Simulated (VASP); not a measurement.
# FeSe2 (Pnnm) in VASP: notebook

Runs on FeSe2. Level: LDA. Tasks: single point.

Program: VASP 6.6.1. These are calculated values, not measurements. Logs are shortened: lines on timing, memory, paths and dates and some standing lists are left out, and cuts for length are marked.

## 1. The cell of the first run

The structure is orthorhombic, space group Pnnm (No. 58). The conventional cell has a = 4.800 Å, b = 5.782 Å, c = 3.583 Å, α = 90.00°, β = 90.00°, γ = 90.00°. Within 3.1 Å of Fe (site symmetry 2/m) lie 6 Se at 2.37 to 2.38 Å. Se (site symmetry m) has 3 Fe at 2.37 to 2.38 Å and 12 Se at 2.54 to 3.58 Å within 3.6 Å.

## 2. Single point, LDA

INCAR

```
SYSTEM = FeSe2
PREC = Accurate ; ENCUT = 520
EDIFF = 1E-6 ; ISMEAR = 0
SIGMA = 0.01 ; LREAL = .False.
LASPH = .True. ; NELM = 100
ALGO = Normal ; ISIF = 2
LWAVE = .False. ; LCHARG = .False.
GGA = CA ; NBANDS = 29
```

KPOINTS

```
regular mesh
0
Gamma
  4 4 6
  0 0 0
```

POSCAR

```
FeSe2
1.0
    4.8002000000      0.0000000000      0.0000000000
    0.0000000000      5.7823000000      0.0000000000
    0.0000000000      0.0000000000      3.5834000000
Fe Se
2 4
Direct
    0.0000000000      0.0000000000      0.0000000000
    0.5000000000      0.5000000000      0.5000000000
    0.2127000000      0.3701000000      0.0000000000
    0.7873000000      0.6299000000      0.0000000000
    0.7127000000      0.1299000000      0.5000000000
    0.2873000000      0.8701000000      0.5000000000
```

Potentials or basis: VASP PAW LDA potentials, release 64 (Fe, Se).

Started as:

```console
$ cat potpaw_LDA.64/Fe/POTCAR potpaw_LDA.64/Se/POTCAR > POTCAR
$ mpirun -np 1 vasp_std > vasp.out
```

OUTCAR:

```text
SYSTEM = FeSe2
   PREC = Accurate
   ENCUT = 520
   EDIFF = 1E-6
   ISMEAR = 0
   LREAL = .False.
   LASPH = .True.
   NELM = 100
   ISIF = 2
   GGA = CA

 ion  position               nearest neighbor table
   1  0.000  0.000  0.000-   3 2.37   4 2.37   5 2.38   6 2.38   5 2.38   6 2.38
   2  0.500  0.500  0.500-   5 2.37   6 2.37   3 2.38   4 2.38   3 2.38   4 2.38
   3  0.213  0.370  0.000-   1 2.37   2 2.38   2 2.38   4 2.54
   4  0.787  0.630  0.000-   1 2.37   2 2.38   2 2.38   3 2.54
   5  0.713  0.130  0.500-   2 2.37   1 2.38   1 2.38   6 2.54
   6  0.287  0.870  0.500-   2 2.37   1 2.38   1 2.38   5 2.54

  LATTYP: Found a simple orthorhombic cell.
 ALAT       =     3.5834000000
 B/A-ratio  =     1.3395657755
 C/A-ratio  =     1.6136350952

  Lattice vectors:

 A1 = (   0.0000000000,   0.0000000000,   3.5834000000)
 A2 = (   4.8002000000,   0.0000000000,   0.0000000000)
 A3 = (   0.0000000000,   5.7823000000,   0.0000000000)

Analysis of symmetry for initial positions (statically):
=====================================================================
 Subroutine PRICEL returns:
 Original cell was already a primitive cell.

 Routine SETGRP: Setting up the symmetry group for a
 simple orthorhombic supercell.

 Subroutine GETGRP returns: Found  8 space group operations
 (whereof  4 operations were pure point group operations)
 out of a pool of  8 trial point group operations.

The static configuration has the point symmetry C_2h.
 The point group associated with its full space group is D_2h.

Analysis of symmetry for dynamics (positions and initial velocities):
=====================================================================
 Subroutine PRICEL returns:
 Original cell was already a primitive cell.

 Routine SETGRP: Setting up the symmetry group for a
 simple orthorhombic supercell.

 Subroutine GETGRP returns: Found  8 space group operations
 (whereof  4 operations were pure point group operations)
 out of a pool of  8 trial point group operations.

The dynamic configuration has the point symmetry C_2h.
 The point group associated with its full space group is D_2h.

 Subroutine INISYM returns: Found  8 space group operations
 (whereof  4 operations are pure point group operations),
 and found     1 'primitive' translations

----------------------------------------------------------------------------------------

                                     Primitive cell

  volume of cell :      99.4616

  direct lattice vectors                    reciprocal lattice vectors
     4.800200000  0.000000000  0.000000000     0.208324653  0.000000000  0.000000000
     0.000000000  5.782300000  0.000000000     0.000000000  0.172941563  0.000000000
     0.000000000  0.000000000  3.583400000     0.000000000  0.000000000  0.279064576

  length of vectors
     4.800200000  5.782300000  3.583400000     0.208324653  0.172941563  0.279064576

  position of ions in fractional coordinates (direct lattice)
     0.000000000  0.000000000  0.000000000
     0.500000000  0.500000000  0.500000000
     0.212700000  0.370100000  0.000000000
     0.787300000  0.629900000  0.000000000
     0.712700000  0.129900000  0.500000000
     0.287300000  0.870100000  0.500000000

  ion indices of the primitive-cell ions
   primitive index   ion index
                 1           1
                 2           2
                 3           3
                 4           4
                 5           5
                 6           6

----------------------------------------------------------------------------------------

 KPOINTS: regular mesh

Automatic generation of k-mesh.
 Grid dimensions read from file:
 generate k-points for:    4    4    6

 Generating k-lattice:

  Cartesian coordinates                     Fractional coordinates (reciprocal lattice)
     0.052081163  0.000000000  0.000000000     0.250000000  0.000000000  0.000000000
     0.000000000  0.043235391  0.000000000     0.000000000  0.250000000  0.000000000
     0.000000000  0.000000000  0.046510763     0.000000000  0.000000000  0.166666667

  Length of vectors
     0.052081163  0.043235391  0.046510763

  Shift w.r.t. Gamma in fractional coordinates (k-lattice)
     0.000000000  0.000000000  0.000000000

 Subroutine IBZKPT returns following result:
 ===========================================

 Found     36 irreducible k-points:

 Following reciprocal coordinates:
            Coordinates               Weight
  0.000000  0.000000  0.000000      1.000000
  0.250000  0.000000  0.000000      2.000000
  0.500000  0.000000  0.000000      1.000000
  0.000000  0.250000  0.000000      2.000000
  0.250000  0.250000  0.000000      4.000000
  0.500000  0.250000  0.000000      2.000000
[... 16 lines left out ...]
  0.250000  0.250000  0.333333      8.000000
  0.500000  0.250000  0.333333      4.000000
 [... further k-points ...]
   k-points           NKPTS =     36   k-points in BZ     NKDIM =     36   number of bands    NBANDS=     29
   number of dos      NEDOS =    301   number of ions     NIONS =      6
   total plane-waves  NPLWV =  48384
   dimension x,y,z NGX =    36 NGY =   48 NGZ =   28
   dimension x,y,z NGXF=    72 NGYF=   96 NGZF=   56
   ions per type =               2   4
   NGX,Y,Z   is equivalent  to a cutoff of  12.47, 13.80, 12.99 a.u.
   NGXF,Y,Z  is equivalent  to a cutoff of  24.94, 27.60, 25.98 a.u.
 SYSTEM =  FeSe2
   PREC   = accura    normal or accurate (medium, high low for compatibility)
   ISTART =      0    job   : 0-new  1-cont  2-samecut
   ICHARG =      2    charge: 1-file 2-atom 10-const
   ISPIN  =      1    spin polarized calculation?
   LNONCOLLINEAR =      F non collinear calculations
   LSORBIT =      F    spin-orbit coupling
   LASPH  =      T    aspherical Exc in radial PAW
   ENCUT  =  520.0 eV  38.22 Ry    6.18 a.u.   8.93 10.75  6.66*2*pi/ulx,y,z
   NELM   =    100;   NELMIN=  2; NELMDL= -5     # of ELM steps
   EDIFF  = 0.1E-05   stopping-criterion for ELM
   LREAL  =      F    real-space projection
   EDIFFG = 0.1E-04   stopping-criterion for IOM
   NSW    =      0    number of steps for IOM
   IBRION =     -1    ionic relax: 0-MD 1-quasi-New 2-CG
   NFREE  =      0    steps in history (QN), initial steepest desc. (CG)
   ISIF   =      2    stress and relaxation
   ISYM   =      2    0-nonsym 1-usesym 2-fastsym
   POTIM  = 0.5000    time-step for ionic-motion
   TEBEG  =    0.0;   TEEND  =   0.0 temperature during run
   PSTRESS=    0.0 pullay stress
   NELECT =      40.0000    total number of electrons
   NUPDOWN=      -1.0000    fix difference up-down
   EMIN   =  10.00;   EMAX   =-10.00  energy-range for DOS
   EFERMI =   0.00;   METHOD = LEGACY
   ISMEAR =     0;   SIGMA  =   0.01  broadening in eV -4-tet -1-fermi 0-gaus
   EFERMI_NEDOS =   21; number of points for ismear=-14 and -15
   IALGO  =     38    algorithm
   IMIX   =      4    mixing-type and parameters
     AMIX     =   0.40;   BMIX     =  1.00
     AMIX_MAG =   1.60;   BMIX_MAG =  1.00
  volume/ion in A,a.u.               =      16.58       111.87
  Fermi-wavevector in a.u.,A,eV,Ry     =   1.208397  2.283540 19.867554  1.460224
  Thomas-Fermi vector in A             =   2.344006
   LORBIT       =      0    0 simple, 1 ext, 2 COOP (PROOUT), +10 PAW based schemes
   GGA     = CA    functional components
   LHFCALC =     F    Hartree Fock is set to
   AEXX    =    0.0000 exact exchange contribution
   IVDW    =     0    specifies the selected vdW correction
   LEPSILON=     F    determine dielectric tensor
   LRPA    =     F    only Hartree local field effects (RPA)
 non-spin polarized calculation
 Gauss-broadening in eV      SIGMA  =   0.01
  energy-cutoff  :      520.00
  volume of cell :       99.46
 maximum number of plane-waves:      2708
 NGX is ok and might be reduce to    36
   NGX = 17   NGY = 21   NGZ = 13

 number of electron      39.9999997 magnetization

 Free energy of the ion-electron system (eV)
  ---------------------------------------------------
  ext. energy  EPLUGINS =         0.00000000
  ---------------------------------------------------
  free energy    TOTEN  =       -38.16485122 eV

  energy without entropy =      -38.16485122  energy(sigma->0) =      -38.16485122

 E-fermi :   6.0846     XC(G=0): -11.4107

 val. band max:        6.0233098542   @ k =   0.2500   0.0000   0.1667
 cond. band min:       6.3529024313   @ k =   0.0000   0.5000   0.5000
 fundamental gap:      0.3295925771
 Fermi energy:         6.0845835075

 k-point     1 :       0.0000    0.0000    0.0000
  band No.  band energies     occupation
      1     -10.0349      2.00000
      2      -7.8535      2.00000
      3      -6.7317      2.00000
      4      -6.1875      2.00000
      5      -0.9428      2.00000
      6       0.3123      2.00000
[... 21 lines left out ...]
     28      11.2725      0.00000
     29      12.7320      0.00000

 k-point     2 :       0.2500    0.0000    0.0000
  band No.  band energies     occupation
      1      -9.7055      2.00000
      2      -7.8896      2.00000
      3      -6.8653      2.00000
      4      -6.7780      2.00000
      5      -0.3208      2.00000
      6      -0.3018      2.00000
[... 21 lines left out ...]
     28      11.3860      0.00000
     29      11.8159      0.00000

 k-point     3 :       0.5000    0.0000    0.0000
  band No.  band energies     occupation
      1      -8.7900      2.00000
      2      -8.7900      2.00000
      3      -6.9768      2.00000
      4      -6.9768      2.00000
      5      -0.8781      2.00000
      6      -0.8781      2.00000
[... 21 lines left out ...]
     28      11.1578      0.00000
     29      12.5695      0.00000

 k-point     4 :       0.0000    0.2500    0.0000
  band No.  band energies     occupation
      1      -9.8238      2.00000
      2      -8.4038      2.00000
      3      -6.4405      2.00000
      4      -6.1764      2.00000
      5      -0.7730      2.00000
      6       0.7540      2.00000
[... 21 lines left out ...]
     28      12.4081      0.00000
     29      13.2257      0.00000

 k-point     5 :       0.2500    0.2500    0.0000
  band No.  band energies     occupation
      1      -9.5036      2.00000
      2      -8.2351      2.00000
      3      -6.9917      2.00000
      4      -6.6294      2.00000
      5      -0.4244      2.00000
      6       0.2243      2.00000
[... 21 lines left out ...]
     28      11.7135      0.00000
     29      13.0214      0.00000
[... 510 lines left out ...]
     28      13.6153      0.00000
     29      13.7723      0.00000

 k-point    22 :       0.0000    0.2500    0.3333
  band No.  band energies     occupation
      1      -9.0736      2.00000
      2      -8.1835      2.00000
      3      -6.3898      2.00000
      4      -6.1602      2.00000
      5      -0.1092      2.00000
      6       0.2026      2.00000
[... 21 lines left out ...]
     28      12.4645      0.00000
     29      13.0495      0.00000

 k-point    23 :       0.2500    0.2500    0.3333
  band No.  band energies     occupation
      1      -8.8196      2.00000
      2      -8.0707      2.00000
      3      -6.6332      2.00000
      4      -6.5114      2.00000
      5      -0.4565      2.00000
      6      -0.0196      2.00000
[... 21 lines left out ...]
     28      12.4236      0.00000
     29      12.9100      0.00000

 k-point    24 :       0.5000    0.2500    0.3333
  band No.  band energies     occupation
      1      -8.2263      2.00000
      2      -8.2263      2.00000
      3      -6.8996      2.00000
      4      -6.8996      2.00000
      5      -0.2632      2.00000
      6      -0.2632      2.00000
[... 21 lines left out ...]
     28      12.6661      0.00000
     29      13.9127      0.00000

 [... further k-points ...]
[... 5 lines left out ...]
  --------------------------------------------------------------------------------------
  -------------------------------------------------------------------------------------
  Total       -4.8870153     -5.3840330     -5.2899334      0.0000000      0.0000000      0.0000000
  in kB      -78.7225297    -86.7287439    -85.2129385      0.0000000      0.0000000      0.0000000
  external PRESSURE =     -83.5547374 kB  Pullay stress =       0.0000000 kB

 VOLUME and BASIS-vectors are now :
 -----------------------------------------------------------------------------
  energy-cutoff  :      520.00
  volume of cell :       99.46
      direct lattice vectors                 reciprocal lattice vectors
     4.800200000  0.000000000  0.000000000     0.208324653  0.000000000  0.000000000
     0.000000000  5.782300000  0.000000000     0.000000000  0.172941563  0.000000000
     0.000000000  0.000000000  3.583400000     0.000000000  0.000000000  0.279064576

 POSITION                                       TOTAL-FORCE (eV/Angst)
 -----------------------------------------------------------------------------------
      0.00000      0.00000      0.00000         0.000000     -0.000000      0.000000
      2.40010      2.89115      1.79170         0.000000     -0.000000      0.000000
      1.02100      2.14003      0.00000         0.422564     -0.197744      0.000000
      3.77920      3.64227      0.00000        -0.422564      0.197744      0.000000
      3.42110      0.75112      1.79170         0.422564      0.197744      0.000000
      1.37910      5.03118      1.79170        -0.422564     -0.197744     -0.000000
 -----------------------------------------------------------------------------------
    total drift:                                0.000000      0.000000      0.000000

  FREE ENERGIE OF THE ION-ELECTRON SYSTEM (eV)
  ---------------------------------------------------
  free  energy   TOTEN  =       -38.1648512243 eV

  energy  without entropy=      -38.1648512243  energy(sigma->0) =      -38.16485122
```

Wall time 50 s (1 thread of Intel Xeon Platinum 8559C (Emerald Rapids), shared host); peak memory 0.23 GiB.

Results:

```
Free energy            : -38.1649 eV
Pressure               : -8.4 GPa
Largest force          : 0.467 eV/Å
Band gap on the k mesh : 0.33 eV (least direct gap 0.70 eV)
```

Forces on the atoms (eV/Å):
```
Fe   0.000  0.000  0.000
Fe   0.000  0.000  0.000
Se   0.423 -0.198  0.000
Se  -0.423  0.198  0.000
Se   0.423  0.198  0.000
Se  -0.423 -0.198  0.000
```

Stress tensor (GPa, compression positive):
```
-7.87  0.00  0.00
 0.00 -8.67  0.00
 0.00  0.00 -8.52
```

Levels at points of the mesh, in eV from the valence-band top:
```tsv
k point	band 16	band 17	band 18	band 19	band 20	band 21	band 22	band 23	band 24	band 25
(0.00, 0.00, 0.00)	-0.76	-0.74	-0.73	-0.70	-0.40	0.89	1.26	2.64	2.77	3.07
(0.50, 0.00, 0.00)	-0.90	-0.63	-0.63	-0.07	-0.07	1.47	1.47	1.83	1.83	2.47
(0.00, 0.50, 0.00)	-0.86	-0.74	-0.74	-0.26	-0.26	0.79	0.79	2.20	2.20	2.75
(0.50, 0.50, 0.00)	-1.14	-0.98	-0.98	-0.80	-0.80	0.84	0.84	1.90	1.90	2.74
(0.00, 0.00, 0.50)	-1.36	-0.71	-0.71	-0.39	-0.39	1.02	1.02	1.31	1.31	1.89
(0.50, 0.00, 0.50)	-0.88	-0.65	-0.65	-0.34	-0.34	0.99	0.99	1.55	1.55	3.22
(0.00, 0.50, 0.50)	-1.72	-1.20	-1.20	-0.37	-0.37	0.33	0.33	2.02	2.02	2.72
(0.50, 0.50, 0.50)	-1.29	-0.47	-0.47	-0.35	-0.35	1.18	1.18	1.73	1.73	2.02
```

Caveat: the cell stands under tension. A k mesh can miss the band edges.

(Part 1 of 2 ends here.)
